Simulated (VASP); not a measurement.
# ZnHg3 (Pm-3m) in VASP: notebook

Runs on ZnHg3. Level: PBEsol. Tasks: single point.

All numbers are computed with VASP 6.6.1; they aren't measurements. Logs are shortened: lines on timing, memory, paths and dates and some standing lists are left out, and cuts for length are marked.

## Step 1: The cell of the first run

Symmetry: Pm-3m, No. 221, cubic system. Conventional cell: a = 4.653 Å, b = 4.653 Å, c = 4.653 Å, α = 90.00°, β = 90.00°, γ = 90.00°. Zn (site symmetry m-3m) has 12 Hg at 3.29 Å within 4.3 Å. Within 4.3 Å of Hg (site symmetry 4/mmm) lie 4 Zn at 3.29 Å and 8 Hg at 3.29 Å.

## Step 2: Single point, PBEsol

File INCAR:

```
ALGO = Normal
EDIFF = 1E-6
ENCUT = 500
GGA = PS
GGA_COMPAT = False
ISIF = 2
ISMEAR = -1
LASPH = True
LCHARG = False
LREAL = False
LWAVE = False
NBANDS = 32
NELM = 120
PREC = Accurate
SIGMA = 0.2
```

File KPOINTS:

```
k-points
0
Gamma
  5 5 5
```

File POSCAR:

```
ZnHg3
1.0
    4.6527288393      0.0000000000      0.0000000000
    0.0000000000      4.6527288393      0.0000000000
    0.0000000000      0.0000000000      4.6527288393
Zn Hg
1 3
Direct
    0.5000000000      0.5000000000      0.5000000000
    0.5000000000      0.0000000000      0.0000000000
    0.0000000000      0.5000000000      0.0000000000
    0.0000000000      0.0000000000      0.5000000000
```

Potentials or basis: VASP PAW PBE potentials, release 64 (Zn, Hg).

The run is started by

```sh
> cat potpaw_PBE.64/Zn/POTCAR potpaw_PBE.64/Hg/POTCAR > POTCAR
> mpirun -np 1 vasp_std > vasp.out
```

OUTCAR:

```text
EDIFF = 1E-6
   ENCUT = 500
   GGA = PS
   ISIF = 2
   ISMEAR = -1
   LASPH = True
   LREAL = False
   NELM = 120
   PREC = Accurate

 ion  position               nearest neighbor table
   1  0.500  0.500  0.500-   2 3.29   3 3.29   4 3.29   2 3.29   3 3.29   2 3.29   4 3.29   2 3.29
                             3 3.29   4 3.29   3 3.29   4 3.29
   2  0.500  0.000  0.000-   1 3.29   3 3.29   4 3.29   1 3.29   4 3.29   1 3.29   3 3.29   1 3.29
                             3 3.29   4 3.29   4 3.29   3 3.29
   3  0.000  0.500  0.000-   1 3.29   2 3.29   4 3.29   1 3.29   4 3.29   2 3.29   4 3.29   4 3.29
                             1 3.29   2 3.29   1 3.29   2 3.29
   4  0.000  0.000  0.500-   1 3.29   2 3.29   3 3.29   2 3.29   3 3.29   1 3.29   3 3.29   3 3.29
                             1 3.29   2 3.29   2 3.29   1 3.29

  LATTYP: Found a simple cubic cell.
 ALAT       =     4.6527288393

  Lattice vectors:

 A1 = (   4.6527288393,   0.0000000000,   0.0000000000)
 A2 = (   0.0000000000,   4.6527288393,   0.0000000000)
 A3 = (   0.0000000000,   0.0000000000,   4.6527288393)

Analysis of symmetry for initial positions (statically):
=====================================================================
 Subroutine PRICEL returns:
 Original cell was already a primitive cell.

 Routine SETGRP: Setting up the symmetry group for a
 simple cubic supercell.

 Subroutine GETGRP returns: Found 48 space group operations
 (whereof 48 operations were pure point group operations)
 out of a pool of 48 trial point group operations.

The static configuration has the point symmetry O_h .

Analysis of symmetry for dynamics (positions and initial velocities):
=====================================================================
 Subroutine PRICEL returns:
 Original cell was already a primitive cell.

 Routine SETGRP: Setting up the symmetry group for a
 simple cubic supercell.

 Subroutine GETGRP returns: Found 48 space group operations
 (whereof 48 operations were pure point group operations)
 out of a pool of 48 trial point group operations.

The dynamic configuration has the point symmetry O_h .

 Subroutine INISYM returns: Found 48 space group operations
 (whereof 48 operations are pure point group operations),
 and found     1 'primitive' translations

----------------------------------------------------------------------------------------

                                     Primitive cell

  volume of cell :     100.7217

  direct lattice vectors                    reciprocal lattice vectors
     4.652728839  0.000000000  0.000000000     0.214927634  0.000000000  0.000000000
     0.000000000  4.652728839  0.000000000     0.000000000  0.214927634  0.000000000
     0.000000000  0.000000000  4.652728839     0.000000000  0.000000000  0.214927634

  length of vectors
     4.652728839  4.652728839  4.652728839     0.214927634  0.214927634  0.214927634

  position of ions in fractional coordinates (direct lattice)
     0.500000000  0.500000000  0.500000000
     0.500000000  0.000000000  0.000000000
     0.000000000  0.500000000  0.000000000
     0.000000000  0.000000000  0.500000000

  ion indices of the primitive-cell ions
   primitive index   ion index
                 1           1
                 2           2
                 3           3
                 4           4

----------------------------------------------------------------------------------------

 KPOINTS: k-points

Automatic generation of k-mesh.
 Grid dimensions read from file:
 generate k-points for:    5    5    5

 Generating k-lattice:

  Cartesian coordinates                     Fractional coordinates (reciprocal lattice)
     0.042985527  0.000000000  0.000000000     0.200000000  0.000000000  0.000000000
     0.000000000  0.042985527  0.000000000     0.000000000  0.200000000  0.000000000
     0.000000000  0.000000000  0.042985527     0.000000000  0.000000000  0.200000000

  Length of vectors
     0.042985527  0.042985527  0.042985527

  Shift w.r.t. Gamma in fractional coordinates (k-lattice)
     0.000000000  0.000000000  0.000000000

 Subroutine IBZKPT returns following result:
 ===========================================

 Found     10 irreducible k-points:

 Following reciprocal coordinates:
            Coordinates               Weight
  0.000000  0.000000  0.000000      1.000000
  0.200000  0.000000  0.000000      6.000000
  0.400000  0.000000  0.000000      6.000000
  0.200000  0.200000  0.000000     12.000000
  0.400000  0.200000  0.000000     24.000000
  0.400000  0.400000  0.000000     12.000000
  0.200000  0.200000  0.200000      8.000000
  0.400000  0.200000  0.200000     24.000000
  0.400000  0.400000  0.200000     24.000000
  0.400000  0.400000  0.400000      8.000000
   k-points           NKPTS =     10   k-points in BZ     NKDIM =     10   number of bands    NBANDS=     32
   number of dos      NEDOS =    301   number of ions     NIONS =      4
   total plane-waves  NPLWV =  46656
   dimension x,y,z NGX =    36 NGY =   36 NGZ =   36
   dimension x,y,z NGXF=    72 NGYF=   72 NGZF=   72
   ions per type =               1   3
   NGX,Y,Z   is equivalent  to a cutoff of  12.86, 12.86, 12.86 a.u.
   NGXF,Y,Z  is equivalent  to a cutoff of  25.73, 25.73, 25.73 a.u.
 SYSTEM =  unknown system
   PREC   = accura    normal or accurate (medium, high low for compatibility)
   ISTART =      0    job   : 0-new  1-cont  2-samecut
   ICHARG =      2    charge: 1-file 2-atom 10-const
   ISPIN  =      1    spin polarized calculation?
   LNONCOLLINEAR =      F non collinear calculations
   LSORBIT =      F    spin-orbit coupling
   LASPH  =      T    aspherical Exc in radial PAW
   ENCUT  =  500.0 eV  36.75 Ry    6.06 a.u.   8.48  8.48  8.48*2*pi/ulx,y,z
   NELM   =    120;   NELMIN=  2; NELMDL= -5     # of ELM steps
   EDIFF  = 0.1E-05   stopping-criterion for ELM
   LREAL  =      F    real-space projection
   EDIFFG = 0.1E-04   stopping-criterion for IOM
   NSW    =      0    number of steps for IOM
   IBRION =     -1    ionic relax: 0-MD 1-quasi-New 2-CG
   NFREE  =      0    steps in history (QN), initial steepest desc. (CG)
   ISIF   =      2    stress and relaxation
   ISYM   =      2    0-nonsym 1-usesym 2-fastsym
   POTIM  = 0.5000    time-step for ionic-motion
   TEBEG  =    0.0;   TEEND  =   0.0 temperature during run
   PSTRESS=    0.0 pullay stress
   NELECT =      48.0000    total number of electrons
   NUPDOWN=      -1.0000    fix difference up-down
   EMIN   =  10.00;   EMAX   =-10.00  energy-range for DOS
   EFERMI =   0.00;   METHOD = LEGACY
   ISMEAR =    -1;   SIGMA  =   0.20  broadening in eV -4-tet -1-fermi 0-gaus
   EFERMI_NEDOS =   21; number of points for ismear=-14 and -15
   IALGO  =     38    algorithm
   IMIX   =      4    mixing-type and parameters
     AMIX     =   0.40;   BMIX     =  1.00
     AMIX_MAG =   1.60;   BMIX_MAG =  1.00
  volume/ion in A,a.u.               =      25.18       169.93
  Fermi-wavevector in a.u.,A,eV,Ry     =   1.278736  2.416460 22.247775  1.635165
  Thomas-Fermi vector in A             =   2.411262
   LORBIT       =      0    0 simple, 1 ext, 2 COOP (PROOUT), +10 PAW based schemes
   GGA     = PS    functional components
   LHFCALC =     F    Hartree Fock is set to
   AEXX    =    0.0000 exact exchange contribution
   IVDW    =     0    specifies the selected vdW correction
   LEPSILON=     F    determine dielectric tensor
   LRPA    =     F    only Hartree local field effects (RPA)
 non-spin polarized calculation
  energy-cutoff  :      500.00
  volume of cell :      100.72
 maximum number of plane-waves:      2572
 NGX is ok and might be reduce to    36
   NGX = 17   NGY = 17   NGZ = 17

 number of electron      47.9999950 magnetization

 Free energy of the ion-electron system (eV)
  ---------------------------------------------------
  ext. energy  EPLUGINS =         0.00000000
  ---------------------------------------------------
  free energy    TOTEN  =        -2.63678366 eV

  energy without entropy =       -2.44720078  energy(sigma->0) =       -2.54199222

 E-fermi :   1.5963     XC(G=0): -10.3555

 val. band max:        1.5702981157   @ k =   0.0000   0.0000   0.0000
 cond. band min:       1.6180746541   @ k =   0.2000   0.0000   0.0000
 fundamental gap:      0.0477765384
 Fermi energy:         1.5962647912

 k-point     1 :       0.0000    0.0000    0.0000
  band No.  band energies     occupation
      1      -6.6731      2.00000
      2      -5.9043      2.00000
      3      -5.7869      2.00000
      4      -5.7869      2.00000
      5      -5.7869      2.00000
      6      -5.6946      2.00000
[... 24 lines left out ...]
     31       8.5464      0.00000
     32       8.5464      0.00000

 k-point     2 :       0.2000    0.0000    0.0000
  band No.  band energies     occupation
      1      -6.3707      2.00000
      2      -5.7851      2.00000
      3      -5.7366      2.00000
      4      -5.6825      2.00000
      5      -5.6825      2.00000
      6      -5.6309      2.00000
[... 24 lines left out ...]
     31       7.2424      0.00000
     32       8.6683      0.00000

 k-point     3 :       0.4000    0.0000    0.0000
  band No.  band energies     occupation
      1      -5.7285      2.00000
      2      -5.6203      2.00000
      3      -5.5361      2.00000
      4      -5.4128      2.00000
      5      -5.3905      2.00000
      6      -5.3905      2.00000
[... 24 lines left out ...]
     31       8.6803      0.00000
     32       9.8940      0.00000

 k-point     4 :       0.2000    0.2000    0.0000
  band No.  band energies     occupation
      1      -6.1076      2.00000
      2      -5.6883      2.00000
      3      -5.6609      2.00000
      4      -5.6156      2.00000
      5      -5.6148      2.00000
      6      -5.5438      2.00000
[... 24 lines left out ...]
     31       7.6606      0.00000
     32       7.9913      0.00000

 k-point     5 :       0.4000    0.2000    0.0000
  band No.  band energies     occupation
      1      -5.6000      2.00000
      2      -5.5388      2.00000
      3      -5.4648      2.00000
      4      -5.3866      2.00000
      5      -5.3618      2.00000
      6      -5.3369      2.00000
[... 24 lines left out ...]
     31       8.5691      0.00000
     32       8.5924      0.00000

 k-point     6 :       0.4000    0.4000    0.0000
  band No.  band energies     occupation
      1      -5.5054      2.00000
      2      -5.3543      2.00000
      3      -5.3168      2.00000
      4      -5.2975      2.00000
      5      -5.2851      2.00000
      6      -5.2770      2.00000
[... 24 lines left out ...]
     31       7.1410      0.00000
     32       8.3940      0.00000

 k-point     7 :       0.2000    0.2000    0.2000
  band No.  band energies     occupation
      1      -5.9650      2.00000
      2      -5.6244      2.00000
      3      -5.6099      2.00000
      4      -5.6099      2.00000
      5      -5.4966      2.00000
      6      -5.3903      2.00000
[... 24 lines left out ...]
     31       9.1961      0.00000
     32       9.1961      0.00000

 k-point     8 :       0.4000    0.2000    0.2000
  band No.  band energies     occupation
      1      -5.7194      2.00000
      2      -5.5122      2.00000
      3      -5.4925      2.00000
      4      -5.4557      2.00000
      5      -5.3106      2.00000
      6      -5.2574      2.00000
[... 24 lines left out ...]
     31       8.8749      0.00000
     32       8.9282      0.00000

 k-point     9 :       0.4000    0.4000    0.2000
  band No.  band energies     occupation
      1      -5.6913      2.00000
      2      -5.5666      2.00000
      3      -5.5555      2.00000
      4      -5.5207      2.00000
      5      -5.2469      2.00000
      6      -5.2431      2.00000
[... 24 lines left out ...]
     31       9.2906      0.00000
     32      10.5793      0.00000

 k-point    10 :       0.4000    0.4000    0.4000
  band No.  band energies     occupation
      1      -5.8208      2.00000
      2      -5.7650      2.00000
      3      -5.7296      2.00000
      4      -5.7296      2.00000
      5      -5.2157      2.00000
      6      -5.2153      2.00000
[... 24 lines left out ...]
     31      11.3269      0.00000
     32      12.1229      0.00000

------------------------ aborting loop because EDIFF is reached ----------------------------------------

  FORCE on cell =-STRESS in cart. coord.  units (eV):
  Direction    XX          YY          ZZ          XY          YZ          ZX
  --------------------------------------------------------------------------------------
  -------------------------------------------------------------------------------------
  Total       -2.8044572     -2.8044572     -2.8044572     -0.0000000     -0.0000000      0.0000000
  in kB      -44.6104063    -44.6104063    -44.6104063     -0.0000000     -0.0000000      0.0000000
  external PRESSURE =     -44.6104063 kB  Pullay stress =       0.0000000 kB

 VOLUME and BASIS-vectors are now :
 -----------------------------------------------------------------------------
  energy-cutoff  :      500.00
  volume of cell :      100.72
      direct lattice vectors                 reciprocal lattice vectors
     4.652728839  0.000000000  0.000000000     0.214927634  0.000000000  0.000000000
     0.000000000  4.652728839  0.000000000     0.000000000  0.214927634  0.000000000
     0.000000000  0.000000000  4.652728839     0.000000000  0.000000000  0.214927634

 POSITION                                       TOTAL-FORCE (eV/Angst)
 -----------------------------------------------------------------------------------
      2.32636      2.32636      2.32636         0.000000      0.000000      0.000000
      2.32636      0.00000      0.00000         0.000000      0.000000      0.000000
      0.00000      2.32636      0.00000         0.000000      0.000000      0.000000
      0.00000      0.00000      2.32636         0.000000      0.000000      0.000000
 -----------------------------------------------------------------------------------
    total drift:                                0.000000      0.000000     -0.000000

  FREE ENERGIE OF THE ION-ELECTRON SYSTEM (eV)
  ---------------------------------------------------
  free  energy   TOTEN  =        -2.6367836597 eV

  energy  without entropy=       -2.4472007830  energy(sigma->0) =       -2.54199222
```

It took 34 s on 1 thread of Intel Xeon 8481C, shared host; peak memory 0.22 GiB.

Results:

```yaml
Free_energy: -2.6368 eV
Pressure: -4.5 GPa
Band_gap_on_the_k_mesh: zero (bands 24 and 25 overlap by 0.88 eV)
```

Caveat: the cell stands under tension; the PAW data sets were made with another functional, which shifts forces and pressure a little; spin-orbit coupling is left out, which moves the levels of the heavy elements.

## Step 3: Single point, PBEsol

This run uses another cell than the first one, of 23.76 Å³/atom.

File INCAR:

```
SYSTEM = ZnHg3
ALGO     = Normal         ! electronic algorithm
EDIFF    = 1E-6           ! SCF threshold, eV
ENCUT    = 500            ! plane-wave cutoff, eV
GGA      = PS             ! functional
GGA_COMPAT= .FALSE.      
ISIF     = 2              ! what is computed and relaxed
ISMEAR   = -1             ! smearing method
LASPH    = .TRUE.         ! aspherical terms in the spheres
LCHARG   = .FALSE.        ! write CHGCAR
LREAL    = .FALSE.        ! projectors in reciprocal space
LWAVE    = .FALSE.        ! write WAVECAR
NBANDS   = 32             ! bands
NELM     = 120            ! most SCF steps
PREC     = Accurate       ! precision mode
SIGMA    = 0.2            ! smearing width, eV
```

File KPOINTS:

```
k-points
0
G
  5 5 5
  0 0 0
```

File POSCAR:

```
ZnHg3
1.0
    4.5632310000      0.0000000000      0.0000000000
    0.0000000000      4.5632310000      0.0000000000
    0.0000000000      0.0000000000      4.5632310000
Zn Hg
1 3
Direct
    0.5000000000      0.5000000000      0.5000000000
    0.5000000000      0.0000000000      0.0000000000
    0.0000000000      0.5000000000      0.0000000000
    0.0000000000      0.0000000000      0.5000000000
```

Potentials or basis: VASP PAW PBE potentials, release 64 (Zn, Hg).

The run is started by

```sh
> cat potpaw_PBE.64/Zn/POTCAR potpaw_PBE.64/Hg/POTCAR > POTCAR
> mpirun -np 1 vasp_std > vasp.out
```

Wall time 27 s (1 thread of Intel Xeon (Emerald Rapids), shared host); peak memory 0.21 GiB.

The run converged. Its results:

* Free energy: -2.7846 eV
* Pressure: -3.9 GPa
* Band gap on the k mesh: zero (bands 24 and 25 overlap by 1.09 eV)

Levels at points of the mesh, in eV from the Fermi level:
| k point | band 22 | band 23 | band 24 | band 25 | band 26 | band 27 |
| --- | --- | --- | --- | --- | --- | --- |
| (0.00, 0.00, 0.00) | -0.28 | -0.28 | -0.28 | 0.12 | 0.12 | 0.70 |

Caveat: the cell stands under tension; the PAW data sets were made with another functional, which shifts forces and pressure a little; spin-orbit coupling is left out, which moves the levels of the heavy elements.

## Step 4: Single point, PBEsol

This run uses another cell than the first one, of 24.71 Å³/atom.

File INCAR:

```
SYSTEM = ZnHg3
ALGO = Normal ; EDIFF = 1E-6
ENCUT = 500 ; GGA = PS
GGA_COMPAT = .FALSE. ; ISIF = 2
ISMEAR = -1 ; LASPH = .TRUE.
LCHARG = .FALSE. ; LREAL = .FALSE.
LWAVE = .FALSE. ; NBANDS = 32
NELM = 120 ; PREC = Accurate
SIGMA = 0.2
```

KPOINTS is that of step 3.

File POSCAR:

```
ZnHg3
1.0
    4.6232803995      0.0000000000      0.0000000000
    0.0000000000      4.6232803995      0.0000000000
    0.0000000000      0.0000000000      4.6232803995
Zn Hg
1 3
Direct
    0.5000000000      0.5000000000      0.5000000000
    0.5000000000      0.0000000000      0.0000000000
    0.0000000000      0.5000000000      0.0000000000
    0.0000000000      0.0000000000      0.5000000000
```

The run is started by

```sh
> cat potpaw_PBE.64/Zn/POTCAR potpaw_PBE.64/Hg/POTCAR > POTCAR
> mpirun -np 1 vasp_std > vasp.out
```

Run time: 26 s. Hardware: 1 thread of Intel Xeon (Emerald Rapids), shared host; peak memory 0.21 GiB.

The run converged. Its results:

```
Free energy            : -2.6881 eV
Pressure               : -4.3 GPa
Band gap on the k mesh : zero (bands 24 and 25 overlap by 0.97 eV)
```

Levels at points of the mesh, in eV from the Fermi level:
| k point | band 20 | band 21 | band 22 | band 23 | band 24 | band 25 | band 26 | band 27 | band 28 | band 29 |
| --- | --- | --- | --- | --- | --- | --- | --- | --- | --- | --- |
| (0.00, 0.00, 0.00) | -5.66 | -5.66 | -0.13 | -0.13 | -0.13 | 0.02 | 0.02 | 0.59 | 6.27 | 6.27 |

Caveat: the cell stands under tension; the PAW data sets were made with another functional, which shifts forces and pressure a little; spin-orbit coupling is left out, which moves the levels of the heavy elements.

## Step 5: Summary

| cell | gap on the mesh (eV) | pressure (GPa) |
| --- | --- | --- |
| a = 4.653 Å, 4 atoms | none | -4.5 |
| a = 4.563 Å, 4 atoms | none | -3.9 |
| a = 4.623 Å, 4 atoms | none | -4.3 |

Alike in all rows: task single point; level PBEsol; potentials or basis VASP PAW PBE potentials, release 64 (Zn, Hg); no spin polarisation; k mesh 5 × 5 × 5; cutoff (eV) 500; smearing fermi-dirac 0.2 eV.

Caveats: the cell stands under tension; the PAW data sets were made with another functional, which shifts forces and pressure a little; spin-orbit coupling is left out, which moves the levels of the heavy elements.

Total energies depend on the potentials used, so only differences within one code and one set of settings carry meaning.

The gap in the log of VASP goes by the Fermi energy; the results here count the filled bands.